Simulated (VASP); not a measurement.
# Cs (Im-3m) in VASP: single point with PBE

Aim: the single point of Cs with PBE.

Program: VASP 6.6.1. These are calculated values, not measurements. Logs are shortened: lines on timing, memory, paths and dates and some standing lists are left out, and cuts for length are marked.

**1. The cell of the first run**

The structure is cubic, space group Im-3m (No. 229). The conventional cell has a = 6.045 Å, b = 6.045 Å, c = 6.045 Å, α = 90.00°, β = 90.00°, γ = 90.00°.

**2. Single point, PBE**

Contents of INCAR:

```
SYSTEM = Cs
PREC = Accurate
ENCUT = 520
EDIFF = 1E-6
ISMEAR = -1
SIGMA = 0.08
LREAL = .FALSE.
LASPH = .TRUE.
NELM = 60
ALGO = Normal
ISIF = 2
LWAVE = .FALSE.
LCHARG = .FALSE.
GGA = PE
NBANDS = 46
```

Contents of KPOINTS:

```
Automatic mesh
0
G
  4 4 4
  0 0 0
```

Contents of POSCAR:

```
Cs
1.0
   -6.0450000000      6.0450000000      6.0450000000
    6.0450000000     -6.0450000000      6.0450000000
    6.0450000000      6.0450000000     -6.0450000000
Cs
8
Direct
    0.0000000000      0.0000000000      0.0000000000
    0.0000000000      0.0000000000      0.5000000000
    0.0000000000      0.5000000000      0.0000000000
    0.0000000000      0.5000000000      0.5000000000
    0.5000000000      0.0000000000      0.0000000000
    0.5000000000      0.0000000000      0.5000000000
    0.5000000000      0.5000000000      0.0000000000
    0.5000000000      0.5000000000      0.5000000000
```

Potentials or basis: VASP PAW PBE potentials, release 64 (Cs_sv).

Run with:

```sh
> cat potpaw_PBE.64/Cs_sv/POTCAR > POTCAR
> mpirun -np 1 vasp_std > vasp.out
```

OUTCAR:

```text
SYSTEM = Cs
   PREC = Accurate
   ENCUT = 520
   EDIFF = 1E-6
   ISMEAR = -1
   LREAL = .FALSE.
   LASPH = .TRUE.
   NELM = 60
   ISIF = 2
   GGA = PE

 ion  position               nearest neighbor table
   1  0.000  0.000  0.000-
   2  0.000  0.000  0.500-
   3  0.000  0.500  0.000-
   4  0.000  0.500  0.500-
   5  0.500  0.000  0.000-
   6  0.500  0.000  0.500-
   7  0.500  0.500  0.000-
   8  0.500  0.500  0.500-
[... 6 lines left out ...]
 A1 = (  -6.0450000000,   6.0450000000,   6.0450000000)
 A2 = (   6.0450000000,  -6.0450000000,   6.0450000000)
 A3 = (   6.0450000000,   6.0450000000,  -6.0450000000)

Analysis of symmetry for initial positions (statically):
=====================================================================
 Subroutine PRICEL returns following result:

  LATTYP: Found a body centered cubic cell.
 ALAT       =     6.0450000000

  Lattice vectors:

 A1 = (  -3.0225000000,   3.0225000000,   3.0225000000)
 A2 = (   3.0225000000,  -3.0225000000,   3.0225000000)
 A3 = (   3.0225000000,   3.0225000000,  -3.0225000000)

   8 primitive cells build up your supercell.

 Routine SETGRP: Setting up the symmetry group for a
 body centered cubic supercell.

 Subroutine GETGRP returns: Found 48 space group operations
 (whereof 48 operations were pure point group operations)
 out of a pool of 48 trial point group operations.

The static configuration has the point symmetry O_h .

Analysis of symmetry for dynamics (positions and initial velocities):
=====================================================================
 Subroutine PRICEL returns following result:

  LATTYP: Found a body centered cubic cell.
 ALAT       =     6.0450000000

  Lattice vectors:

 A1 = (  -3.0225000000,   3.0225000000,   3.0225000000)
 A2 = (   3.0225000000,  -3.0225000000,   3.0225000000)
 A3 = (   3.0225000000,   3.0225000000,  -3.0225000000)

   8 primitive cells build up your supercell.

 Routine SETGRP: Setting up the symmetry group for a
 body centered cubic supercell.

 Subroutine GETGRP returns: Found 48 space group operations
 (whereof 48 operations were pure point group operations)
 out of a pool of 48 trial point group operations.

The dynamic configuration has the point symmetry O_h .
[... 79 lines left out ...]
   NELM   =     60;   NELMIN=  2; NELMDL= -5     # of ELM steps
   EDIFF  = 0.1E-05   stopping-criterion for ELM
   LREAL  =      F    real-space projection
   EDIFFG = 0.1E-04   stopping-criterion for IOM
   NSW    =      0    number of steps for IOM
   IBRION =     -1    ionic relax: 0-MD 1-quasi-New 2-CG
   NFREE  =      0    steps in history (QN), initial steepest desc. (CG)
   ISIF   =      2    stress and relaxation
   ISYM   =      2    0-nonsym 1-usesym 2-fastsym
   POTIM  = 0.5000    time-step for ionic-motion
   TEBEG  =    0.0;   TEEND  =   0.0 temperature during run
   PSTRESS=    0.0 pullay stress
   NELECT =      72.0000    total number of electrons
   NUPDOWN=      -1.0000    fix difference up-down
   EMIN   =  10.00;   EMAX   =-10.00  energy-range for DOS
   EFERMI =   0.00;   METHOD = LEGACY
   ISMEAR =    -1;   SIGMA  =   0.08  broadening in eV -4-tet -1-fermi 0-gaus
   EFERMI_NEDOS =   21; number of points for ismear=-14 and -15
   IALGO  =     38    algorithm
   IMIX   =      4    mixing-type and parameters
     AMIX     =   0.40;   BMIX     =  1.00
     AMIX_MAG =   1.60;   BMIX_MAG =  1.00
  volume/ion in A,a.u.               =     110.45       745.34
  Fermi-wavevector in a.u.,A,eV,Ry     =   0.709746  1.341225  6.853782  0.503739
  Thomas-Fermi vector in A             =   1.796409
   LORBIT       =      0    0 simple, 1 ext, 2 COOP (PROOUT), +10 PAW based schemes
   GGA     = PE    functional components
   LHFCALC =     F    Hartree Fock is set to
   AEXX    =    0.0000 exact exchange contribution
   IVDW    =     0    specifies the selected vdW correction
   LEPSILON=     F    determine dielectric tensor
   LRPA    =     F    only Hartree local field effects (RPA)
 non-spin polarized calculation
  energy-cutoff  :      520.00
  volume of cell :      883.59
 maximum number of plane-waves:     23850
 NGX is ok and might be reduce to    80
   NGX = 39   NGY = 39   NGZ = 39

 number of electron      71.9999984 magnetization

 Free energy of the ion-electron system (eV)
  ---------------------------------------------------
  ext. energy  EPLUGINS =         0.00000000
  ---------------------------------------------------
  free energy    TOTEN  =        -6.87984141 eV

  energy without entropy =       -6.64258189  energy(sigma->0) =       -6.76121165

 E-fermi :   0.5580     XC(G=0):  -5.5090

 val. band max:        0.4779630611   @ k =   0.2500   0.2500   0.0000
 cond. band min:       0.5762295307   @ k =   0.0000   0.0000   0.0000
 fundamental gap:      0.0982664697
 Fermi energy:         0.5579828713

 k-point     1 :       0.0000    0.0000    0.0000
  band No.  band energies     occupation
      1     -23.2779      2.00000
      2     -23.2697      2.00000
      3     -23.2697      2.00000
      4     -23.2697      2.00000
      5     -23.2697      2.00000
      6     -23.2697      2.00000
[... 381 lines left out ...]
     45       2.0882      0.00000
     46       2.0882      0.00000

------------------------ aborting loop because EDIFF is reached ----------------------------------------

  FORCE on cell =-STRESS in cart. coord.  units (eV):
  Direction    XX          YY          ZZ          XY          YZ          ZX
  --------------------------------------------------------------------------------------
  -------------------------------------------------------------------------------------
  Total        0.6343317      0.6343317      0.6343317     -0.0000000      0.0000000     -0.0000000
  in kB        1.1502125      1.1502125      1.1502125     -0.0000000      0.0000000     -0.0000000
  external PRESSURE =       1.1502125 kB  Pullay stress =       0.0000000 kB

 VOLUME and BASIS-vectors are now :
 -----------------------------------------------------------------------------
  energy-cutoff  :      520.00
  volume of cell :      883.59
      direct lattice vectors                 reciprocal lattice vectors
    -6.045000000  6.045000000  6.045000000     0.000000000  0.082712986  0.082712986
     6.045000000 -6.045000000  6.045000000     0.082712986  0.000000000  0.082712986
     6.045000000  6.045000000 -6.045000000     0.082712986  0.082712986  0.000000000

 POSITION                                       TOTAL-FORCE (eV/Angst)
 -----------------------------------------------------------------------------------
      0.00000      0.00000      0.00000        -0.000000      0.000000      0.000000
      3.02250      3.02250     -3.02250         0.000000     -0.000000      0.000000
      3.02250     -3.02250      3.02250        -0.000000      0.000000      0.000000
      6.04500      0.00000      0.00000         0.000000     -0.000000     -0.000000
     -3.02250      3.02250      3.02250        -0.000000      0.000000     -0.000000
      0.00000      6.04500      0.00000        -0.000000      0.000000     -0.000000
      0.00000      0.00000      6.04500        -0.000000     -0.000000      0.000000
      3.02250      3.02250      3.02250         0.000000     -0.000000     -0.000000
 -----------------------------------------------------------------------------------
    total drift:                                0.000000      0.000000     -0.000000

  FREE ENERGIE OF THE ION-ELECTRON SYSTEM (eV)
  ---------------------------------------------------
  free  energy   TOTEN  =        -6.8798414085 eV

  energy  without entropy=       -6.6425818888  energy(sigma->0) =       -6.76121165
```

Wall time 6.6 min (1 thread of Intel Xeon Platinum 8259CL at 2.50GHz (Skylake/Cascade Lake), shared host); peak memory 1 GiB.

Results:

| Quantity | Value |
| --- | --- |
| Free energy | -6.8798 eV |
| Pressure | 0.1 GPa |
| Band gap on the k mesh | zero (bands 36 and 37 overlap by 0.48 eV) |

Caveat: spin-orbit coupling is left out, which moves the levels of the heavy elements.

The gap in the log of VASP goes by the Fermi energy; the results here count the filled bands.